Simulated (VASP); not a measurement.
# TiTc (Pm-3m) in VASP: a series of runs

TiTc is run at these levels: PBEsol; tasks: single point.

Everything below comes from runs of VASP 6.6.1. Logs are shortened: lines on timing, memory, paths and dates and some standing lists are left out, and cuts for length are marked.

## (1) The cell of the first run

The structure is cubic, space group Pm-3m (No. 221). Conventional cell: a = 3.057 Å, b = 3.057 Å, c = 3.057 Å, α = 90.00°, β = 90.00°, γ = 90.00°. Ti (site symmetry m-3m) has 8 Tc at 2.65 Å and 6 Ti at 3.06 Å within 3.5 Å. Within 3.5 Å of Tc (site symmetry m-3m) lie 8 Ti at 2.65 Å and 6 Tc at 3.06 Å.

## (2) Single point, PBEsol

INCAR reads:

```
ALGO     = Normal         # electronic algorithm
EDIFF    = 1E-7           # SCF threshold, eV
ENCUT    = 520            # plane-wave cutoff, eV
GGA      = PS             # functional
ISIF     = 2              # what is computed and relaxed
ISMEAR   = 1              # smearing method
LASPH    = T              # aspherical terms in the spheres
LCHARG   = F              # write CHGCAR
LREAL    = F              # projectors in reciprocal space
LWAVE    = F              # write WAVECAR
NBANDS   = 20             # bands
NELM     = 80             # most SCF steps
PREC     = Accurate       # precision mode
SIGMA    = 0.1            # smearing width, eV
```

KPOINTS reads:

```
k-points
0
Gamma
  9 9 9
```

POSCAR reads:

```
TiTc
1.0
    3.0572779504      0.0000000000      0.0000000000
    0.0000000000      3.0572779504      0.0000000000
    0.0000000000      0.0000000000      3.0572779504
Ti Tc
1 1
Direct
    0.5000000000      0.5000000000      0.5000000000
    0.0000000000      0.0000000000      0.0000000000
```

Potentials or basis: VASP PAW PBE potentials, release 64 (Ti_sv, Tc_pv).

On the command line:

```
$ cat potpaw_PBE.64/Ti_sv/POTCAR potpaw_PBE.64/Tc_pv/POTCAR > POTCAR
$ mpirun -np 1 vasp_std > vasp.out
```

OUTCAR:

```text
EDIFF = 1E-7
   ENCUT = 520
   GGA = PS
   ISIF = 2
   ISMEAR = 1
   LASPH = T
   LREAL = F
   NELM = 80
   PREC = Accurate

 ion  position               nearest neighbor table
   1  0.500  0.500  0.500-   2 2.65   2 2.65   2 2.65   2 2.65   2 2.65   2 2.65   2 2.65   2 2.65

   2  0.000  0.000  0.000-   1 2.65   1 2.65   1 2.65   1 2.65   1 2.65   1 2.65   1 2.65   1 2.65

  LATTYP: Found a simple cubic cell.
 ALAT       =     3.0572779504

  Lattice vectors:

 A1 = (   3.0572779504,   0.0000000000,   0.0000000000)
 A2 = (   0.0000000000,   3.0572779504,   0.0000000000)
 A3 = (   0.0000000000,   0.0000000000,   3.0572779504)

Analysis of symmetry for initial positions (statically):
=====================================================================
 Subroutine PRICEL returns:
 Original cell was already a primitive cell.

 Routine SETGRP: Setting up the symmetry group for a
 simple cubic supercell.

 Subroutine GETGRP returns: Found 48 space group operations
 (whereof 48 operations were pure point group operations)
 out of a pool of 48 trial point group operations.

The static configuration has the point symmetry O_h .

Analysis of symmetry for dynamics (positions and initial velocities):
=====================================================================
 Subroutine PRICEL returns:
 Original cell was already a primitive cell.

 Routine SETGRP: Setting up the symmetry group for a
 simple cubic supercell.

 Subroutine GETGRP returns: Found 48 space group operations
 (whereof 48 operations were pure point group operations)
 out of a pool of 48 trial point group operations.

The dynamic configuration has the point symmetry O_h .

 Subroutine INISYM returns: Found 48 space group operations
 (whereof 48 operations are pure point group operations),
 and found     1 'primitive' translations

----------------------------------------------------------------------------------------

                                     Primitive cell

  volume of cell :      28.5762

  direct lattice vectors                    reciprocal lattice vectors
     3.057277950  0.000000000  0.000000000     0.327088350  0.000000000  0.000000000
     0.000000000  3.057277950  0.000000000     0.000000000  0.327088350  0.000000000
     0.000000000  0.000000000  3.057277950     0.000000000  0.000000000  0.327088350

  length of vectors
     3.057277950  3.057277950  3.057277950     0.327088350  0.327088350  0.327088350

  position of ions in fractional coordinates (direct lattice)
     0.500000000  0.500000000  0.500000000
     0.000000000  0.000000000  0.000000000

  ion indices of the primitive-cell ions
   primitive index   ion index
                 1           1
                 2           2

----------------------------------------------------------------------------------------

 KPOINTS: k-points

Automatic generation of k-mesh.
 Grid dimensions read from file:
 generate k-points for:    9    9    9

 Generating k-lattice:

  Cartesian coordinates                     Fractional coordinates (reciprocal lattice)
     0.036343150  0.000000000  0.000000000     0.111111111  0.000000000  0.000000000
     0.000000000  0.036343150  0.000000000     0.000000000  0.111111111  0.000000000
     0.000000000  0.000000000  0.036343150     0.000000000  0.000000000  0.111111111

  Length of vectors
     0.036343150  0.036343150  0.036343150

  Shift w.r.t. Gamma in fractional coordinates (k-lattice)
     0.000000000  0.000000000  0.000000000

 Subroutine IBZKPT returns following result:
 ===========================================

 Found     35 irreducible k-points:

 Following reciprocal coordinates:
            Coordinates               Weight
  0.000000  0.000000  0.000000      1.000000
  0.111111  0.000000  0.000000      6.000000
  0.222222  0.000000  0.000000      6.000000
  0.333333  0.000000  0.000000      6.000000
  0.444444  0.000000  0.000000      6.000000
  0.111111  0.111111  0.000000     12.000000
[... 16 lines left out ...]
  0.333333  0.333333  0.111111     24.000000
  0.444444  0.333333  0.111111     48.000000
 [... further k-points ...]
   k-points           NKPTS =     35   k-points in BZ     NKDIM =     35   number of bands    NBANDS=     20
   number of dos      NEDOS =    301   number of ions     NIONS =      2
   total plane-waves  NPLWV =  13824
   dimension x,y,z NGX =    24 NGY =   24 NGZ =   24
   dimension x,y,z NGXF=    48 NGYF=   48 NGZF=   48
   ions per type =               1   1
   NGX,Y,Z   is equivalent  to a cutoff of  13.05, 13.05, 13.05 a.u.
   NGXF,Y,Z  is equivalent  to a cutoff of  26.10, 26.10, 26.10 a.u.
 SYSTEM =  unknown system
   PREC   = accura    normal or accurate (medium, high low for compatibility)
   ISTART =      0    job   : 0-new  1-cont  2-samecut
   ICHARG =      2    charge: 1-file 2-atom 10-const
   ISPIN  =      1    spin polarized calculation?
   LNONCOLLINEAR =      F non collinear calculations
   LSORBIT =      F    spin-orbit coupling
   LASPH  =      T    aspherical Exc in radial PAW
   ENCUT  =  520.0 eV  38.22 Ry    6.18 a.u.   5.68  5.68  5.68*2*pi/ulx,y,z
   NELM   =     80;   NELMIN=  2; NELMDL= -5     # of ELM steps
   EDIFF  = 0.1E-06   stopping-criterion for ELM
   LREAL  =      F    real-space projection
   EDIFFG = 0.1E-05   stopping-criterion for IOM
   NSW    =      0    number of steps for IOM
   IBRION =     -1    ionic relax: 0-MD 1-quasi-New 2-CG
   NFREE  =      0    steps in history (QN), initial steepest desc. (CG)
   ISIF   =      2    stress and relaxation
   ISYM   =      2    0-nonsym 1-usesym 2-fastsym
   POTIM  = 0.5000    time-step for ionic-motion
   TEBEG  =    0.0;   TEEND  =   0.0 temperature during run
   PSTRESS=    0.0 pullay stress
   NELECT =      25.0000    total number of electrons
   NUPDOWN=      -1.0000    fix difference up-down
   EMIN   =  10.00;   EMAX   =-10.00  energy-range for DOS
   EFERMI =   0.00;   METHOD = LEGACY
   ISMEAR =     1;   SIGMA  =   0.10  broadening in eV -4-tet -1-fermi 0-gaus
   EFERMI_NEDOS =   21; number of points for ismear=-14 and -15
   IALGO  =     38    algorithm
   IMIX   =      4    mixing-type and parameters
     AMIX     =   0.40;   BMIX     =  1.00
     AMIX_MAG =   1.60;   BMIX_MAG =  1.00
  volume/ion in A,a.u.               =      14.29        96.42
  Fermi-wavevector in a.u.,A,eV,Ry     =   1.565741  2.958821 33.355291  2.451545
  Thomas-Fermi vector in A             =   2.668172
   LORBIT       =      0    0 simple, 1 ext, 2 COOP (PROOUT), +10 PAW based schemes
   GGA     = PS    functional components
   LHFCALC =     F    Hartree Fock is set to
   AEXX    =    0.0000 exact exchange contribution
   IVDW    =     0    specifies the selected vdW correction
   LEPSILON=     F    determine dielectric tensor
   LRPA    =     F    only Hartree local field effects (RPA)
 non-spin polarized calculation
 Methfessel and Paxton  Order N= 1 SIGMA  =   0.10
  energy-cutoff  :      520.00
  volume of cell :       28.58
 maximum number of plane-waves:       784
 NGX is ok and might be reduce to    24
   NGX = 11   NGY = 11   NGZ = 11

 number of electron      25.0000012 magnetization

 Free energy of the ion-electron system (eV)
  ---------------------------------------------------
  ext. energy  EPLUGINS =         0.00000000
  ---------------------------------------------------
  free energy    TOTEN  =       -20.58667234 eV

  energy without entropy =      -20.58554519  energy(sigma->0) =      -20.58629662

 E-fermi :  11.0357     XC(G=0): -13.2854

 val. band max:       11.0006396862   @ k =   0.3333   0.1111   0.1111
 cond. band min:      11.0425928936   @ k =   0.4444   0.3333   0.2222
 fundamental gap:      0.0419532074
 Fermi energy:        11.0356554981

 k-point     1 :       0.0000    0.0000    0.0000
  band No.  band energies     occupation
      1     -44.8855      2.00000
      2     -26.9653      2.00000
      3     -26.9653      2.00000
      4     -26.9653      2.00000
      5     -21.1076      2.00000
      6     -21.1076      2.00000
[... 12 lines left out ...]
     19      21.2797      0.00000
     20      21.2797      0.00000

 k-point     2 :       0.1111    0.0000    0.0000
  band No.  band energies     occupation
      1     -44.8832      2.00000
      2     -26.9897      2.00000
      3     -26.9602      2.00000
      4     -26.9602      2.00000
      5     -21.1424      2.00000
      6     -21.1104      2.00000
[... 12 lines left out ...]
     19      20.4592      0.00000
     20      22.0957      0.00000

 k-point     3 :       0.2222    0.0000    0.0000
  band No.  band energies     occupation
      1     -44.8776      2.00000
      2     -27.0509      2.00000
      3     -26.9474      2.00000
      4     -26.9474      2.00000
      5     -21.2297      2.00000
      6     -21.1174      2.00000
[... 12 lines left out ...]
     19      18.7007      0.00000
     20      23.9708      0.00000

 k-point     4 :       0.3333    0.0000    0.0000
  band No.  band energies     occupation
      1     -44.8711      2.00000
      2     -27.1198      2.00000
      3     -26.9326      2.00000
      4     -26.9326      2.00000
      5     -21.3276      2.00000
      6     -21.1254      2.00000
[... 12 lines left out ...]
     19      16.9214      0.00000
     20      26.2472      0.00000

 k-point     5 :       0.4444    0.0000    0.0000
  band No.  band energies     occupation
      1     -44.8669      2.00000
      2     -27.1642      2.00000
      3     -26.9230      2.00000
      4     -26.9230      2.00000
      5     -21.3908      2.00000
      6     -21.1307      2.00000
[... 12 lines left out ...]
     19      15.7658      0.00000
     20      27.9559      0.00000
[... 353 lines left out ...]
      6     -21.1984      2.00000
[... 12 lines left out ...]
     19      18.5438      0.00000
     20      23.0455      0.00000

 k-point    22 :       0.4444    0.2222    0.1111
  band No.  band energies     occupation
      1     -44.8527      2.00000
      2     -27.1773      2.00000
      3     -27.0374      2.00000
      4     -26.9440      2.00000
      5     -21.3382      2.00000
      6     -21.1997      2.00000
[... 12 lines left out ...]
     19      16.7347      0.00000
     20      24.2753      0.00000

 k-point    23 :       0.3333    0.3333    0.1111
  band No.  band energies     occupation
      1     -44.8493      2.00000
      2     -27.1392      2.00000
      3     -27.1167      2.00000
      4     -26.9413      2.00000
      5     -21.2861      2.00000
      6     -21.2468      2.00000
[... 12 lines left out ...]
     19      18.3363      0.00000
     20      22.3043      0.00000

 k-point    24 :       0.4444    0.3333    0.1111
  band No.  band energies     occupation
      1     -44.8437      2.00000
      2     -27.1850      2.00000
      3     -27.1299      2.00000
      4     -26.9344      2.00000
      5     -21.3081      2.00000
      6     -21.2522      2.00000
[... 12 lines left out ...]
     19      17.1274      0.00000
     20      22.8227      0.00000

 [... further k-points ...]

------------------------ aborting loop because EDIFF is reached ----------------------------------------

  FORCE on cell =-STRESS in cart. coord.  units (eV):
  Direction    XX          YY          ZZ          XY          YZ          ZX
  --------------------------------------------------------------------------------------
  -------------------------------------------------------------------------------------
  Total        0.3726921      0.3726921      0.3726921      0.0000000      0.0000000      0.0000000
  in kB       20.8956572     20.8956572     20.8956572      0.0000000      0.0000000      0.0000000
  external PRESSURE =      20.8956572 kB  Pullay stress =       0.0000000 kB

 VOLUME and BASIS-vectors are now :
 -----------------------------------------------------------------------------
  energy-cutoff  :      520.00
  volume of cell :       28.58
      direct lattice vectors                 reciprocal lattice vectors
     3.057277950  0.000000000  0.000000000     0.327088350  0.000000000  0.000000000
     0.000000000  3.057277950  0.000000000     0.000000000  0.327088350  0.000000000
     0.000000000  0.000000000  3.057277950     0.000000000  0.000000000  0.327088350

 POSITION                                       TOTAL-FORCE (eV/Angst)
 -----------------------------------------------------------------------------------
      1.52864      1.52864      1.52864         0.000000      0.000000      0.000000
      0.00000      0.00000      0.00000         0.000000      0.000000      0.000000
 -----------------------------------------------------------------------------------
    total drift:                                0.000000      0.000000     -0.000000

  FREE ENERGIE OF THE ION-ELECTRON SYSTEM (eV)
  ---------------------------------------------------
  free  energy   TOTEN  =       -20.5866723367 eV

  energy  without entropy=      -20.5855451923  energy(sigma->0) =      -20.58629662
```

Wall time 33 s (1 thread of AMD EPYC 7R13, shared host); peak memory 0.12 GiB.

Results:

```
Free energy : -20.5867 eV
Pressure    : 2.1 GPa
```

Caveat: the PAW data sets were made with another functional, which shifts forces and pressure a little.

## (3) Single point, PBEsol

This run uses another cell than the first one, of 14.74 Å³/atom, 1.032 times its volume.

INCAR reads:

```
SYSTEM = TiTc
  ALGO = Normal
  EDIFF = 1E-6
  ENCUT = 520
  GGA = PS
  ISIF = 2
  ISMEAR = 1
  LASPH = .TRUE.
  LCHARG = .FALSE.
  LREAL = .FALSE.
  LWAVE = .FALSE.
  NBANDS = 20
  NELM = 80
  PREC = Accurate
  SIGMA = 0.1
```

KPOINTS reads:

```
k-points
0
G
  9 9 9
  0 0 0
```

POSCAR reads:

```
TiTc
1.0
    3.0891268879      0.0000000000      0.0000000000
    0.0000000000      3.0891268879      0.0000000000
    0.0000000000      0.0000000000      3.0891268879
Ti Tc
1 1
Direct
    0.5000000000      0.5000000000      0.5000000000
    0.0000000000      0.0000000000      0.0000000000
```

Potentials or basis: VASP PAW PBE potentials, release 64 (Ti_sv, Tc_pv).

On the command line:

```
$ cat potpaw_PBE.64/Ti_sv/POTCAR potpaw_PBE.64/Tc_pv/POTCAR > POTCAR
$ mpirun -np 1 vasp_std > vasp.out
```

It took 30 s on 1 thread of AMD EPYC 7R13, shared host; peak memory 0.12 GiB.

The run converged. Its results:

```yaml
Free_energy: -20.5798 eV
Pressure: -4.6 GPa
```

Levels at points of the mesh, in eV from the Fermi level:
| k point | band 9 | band 10 | band 11 | band 12 | band 13 | band 14 | band 15 | band 16 | band 17 | band 18 |
| --- | --- | --- | --- | --- | --- | --- | --- | --- | --- | --- |
| (0.00, 0.00, 0.00) | -4.02 | -4.02 | -0.20 | -0.20 | -0.20 | 2.63 | 2.63 | 4.38 | 4.38 | 4.38 |

Caveat: the PAW data sets were made with another functional, which shifts forces and pressure a little.

## (4) Single point, PBEsol

This run uses another cell than the first one, of 15.19 Å³/atom, 1.063 times its volume.

INCAR reads:

```
PREC = Accurate
ENCUT = 520
EDIFF = 1E-6
ISMEAR = 1
SIGMA = 0.1
LREAL = False
LASPH = True
NELM = 80
ALGO = Normal
ISIF = 2
LWAVE = False
LCHARG = False
GGA = PS
NBANDS = 20
```

KPOINTS reads:

```
regular mesh
0
Gamma
  9 9 9
```

POSCAR reads:

```
TiTc
1.0
    3.1203323018      0.0000000000      0.0000000000
    0.0000000000      3.1203323018      0.0000000000
    0.0000000000      0.0000000000      3.1203323018
Ti Tc
1 1
Direct
    0.5000000000      0.5000000000      0.5000000000
    0.0000000000      0.0000000000      0.0000000000
```

On the command line:

```
$ cat potpaw_PBE.64/Ti_sv/POTCAR potpaw_PBE.64/Tc_pv/POTCAR > POTCAR
$ mpirun -np 1 vasp_std > vasp.out
```

Wall time 36 s (1 thread of AMD EPYC 7R13, shared host); peak memory 0.12 GiB.

The run converged. Its results:

```yaml
Free_energy: -20.5383 eV
Pressure: -10.3 GPa
```

Levels at points of the mesh, in eV from the Fermi level:
| k point | band 10 | band 11 | band 12 | band 13 | band 14 | band 15 | band 16 | band 17 |
| --- | --- | --- | --- | --- | --- | --- | --- | --- |
| (0.00, 0.00, 0.00) | -3.83 | -0.18 | -0.18 | -0.18 | 2.56 | 2.56 | 4.23 | 4.23 |

Caveat: the PAW data sets were made with another functional, which shifts forces and pressure a little.

## (5) Single point, PBEsol

This run uses another cell than the first one, of 15.64 Å³/atom, 1.095 times its volume.

INCAR reads:

```
SYSTEM = TiTc
PREC     = Accurate       ! precision mode
ENCUT    = 520            ! plane-wave cutoff, eV
EDIFF    = 1E-6           ! SCF threshold, eV
ISMEAR   = 1              ! smearing method
SIGMA    = 0.1            ! smearing width, eV
LREAL    = .False.        ! projectors in reciprocal space
LASPH    = .True.         ! aspherical terms in the spheres
NELM     = 100            ! most SCF steps
ALGO     = Normal         ! electronic algorithm
ISIF     = 2              ! what is computed and relaxed
LWAVE    = .False.        ! write WAVECAR
LCHARG   = .False.        ! write CHGCAR
GGA      = PS             ! functional
NBANDS   = 20             ! bands
```

KPOINTS reads:

```
Automatic mesh
0
Gamma
  9 9 9
  0 0 0
```

POSCAR reads:

```
TiTc
1.0
    3.1509257459      0.0000000000      0.0000000000
    0.0000000000      3.1509257459      0.0000000000
    0.0000000000      0.0000000000      3.1509257459
Ti Tc
1 1
Direct
    0.5000000000      0.5000000000      0.5000000000
    0.0000000000      0.0000000000      0.0000000000
```

On the command line:

```
$ cat potpaw_PBE.64/Ti_sv/POTCAR potpaw_PBE.64/Tc_pv/POTCAR > POTCAR
$ mpirun -np 1 vasp_std > vasp.out
```

It took 36 s on 1 thread of AMD EPYC 7R13, shared host; peak memory 0.12 GiB.

The run converged. Its results:

```
Free energy : -20.4672 eV
Pressure    : -15.1 GPa
```

Levels at points of the mesh, in eV from the Fermi level:
| k point | band 10 | band 11 | band 12 | band 13 | band 14 | band 15 | band 16 | band 17 |
| --- | --- | --- | --- | --- | --- | --- | --- | --- |
| (0.00, 0.00, 0.00) | -3.66 | -0.16 | -0.16 | -0.16 | 2.48 | 2.48 | 4.08 | 4.08 |

Caveat: the PAW data sets were made with another functional, which shifts forces and pressure a little.

## (6) Single point, PBEsol

This run uses another cell than the first one, of 16.09 Å³/atom, 1.126 times its volume.

INCAR reads:

```
SYSTEM = TiTc
  PREC = Accurate
  ENCUT = 520
  EDIFF = 1E-6
  ISMEAR = 1
  SIGMA = 0.1
  LREAL = .False.
  LASPH = .True.
  NELM = 80
  ALGO = Normal
  ISIF = 2
  LWAVE = .False.
  LCHARG = .False.
  GGA = PS
  NBANDS = 20
```

KPOINTS is that of step 5.

POSCAR reads:

```
TiTc
1.0
    3.1809363687      0.0000000000      0.0000000000
    0.0000000000      3.1809363687      0.0000000000
    0.0000000000      0.0000000000      3.1809363687
Ti Tc
1 1
Direct
    0.5000000000      0.5000000000      0.5000000000
    0.0000000000      0.0000000000      0.0000000000
```

Potentials or basis: VASP PAW PBE potentials, release 64 (Ti_sv, Tc_pv).

On the command line:

```
$ cat potpaw_PBE.64/Ti_sv/POTCAR potpaw_PBE.64/Tc_pv/POTCAR > POTCAR
$ mpirun -np 1 vasp_std > vasp.out
```

Wall time 39 s (1 thread of AMD EPYC 7R13, shared host); peak memory 0.12 GiB.

The run converged. Its results:

- Free energy: -20.3708 eV
- Pressure: -19.3 GPa

Levels at points of the mesh, in eV from the Fermi level:
```tsv
k point	band 9	band 10	band 11	band 12	band 13	band 14	band 15	band 16	band 17	band 18
(0.00, 0.00, 0.00)	-3.50	-3.50	-0.14	-0.14	-0.14	2.41	2.41	3.94	3.94	3.94
```

Caveat: the PAW data sets were made with another functional, which shifts forces and pressure a little.

## (7) The runs side by side

| cell | gap on the mesh (eV) | pressure (GPa) |
| --- | --- | --- |
| a = 3.057 Å, 2 atoms | none | 2.1 |
| a = 3.089 Å, 2 atoms | none | -4.6 |
| a = 3.120 Å, 2 atoms | none | -10.3 |
| a = 3.151 Å, 2 atoms | none | -15.1 |
| a = 3.181 Å, 2 atoms | none | -19.3 |

Alike in all rows: task single point; level PBEsol; potentials or basis VASP PAW PBE potentials, release 64 (Ti_sv, Tc_pv); no spin polarisation; k mesh 9 × 9 × 9; cutoff (eV) 520; smearing methfessel-paxton 0.1 eV.

Caveats: the PAW data sets were made with another functional, which shifts forces and pressure a little.

Total energies depend on the potentials used, so only differences within one code and one set of settings carry meaning.
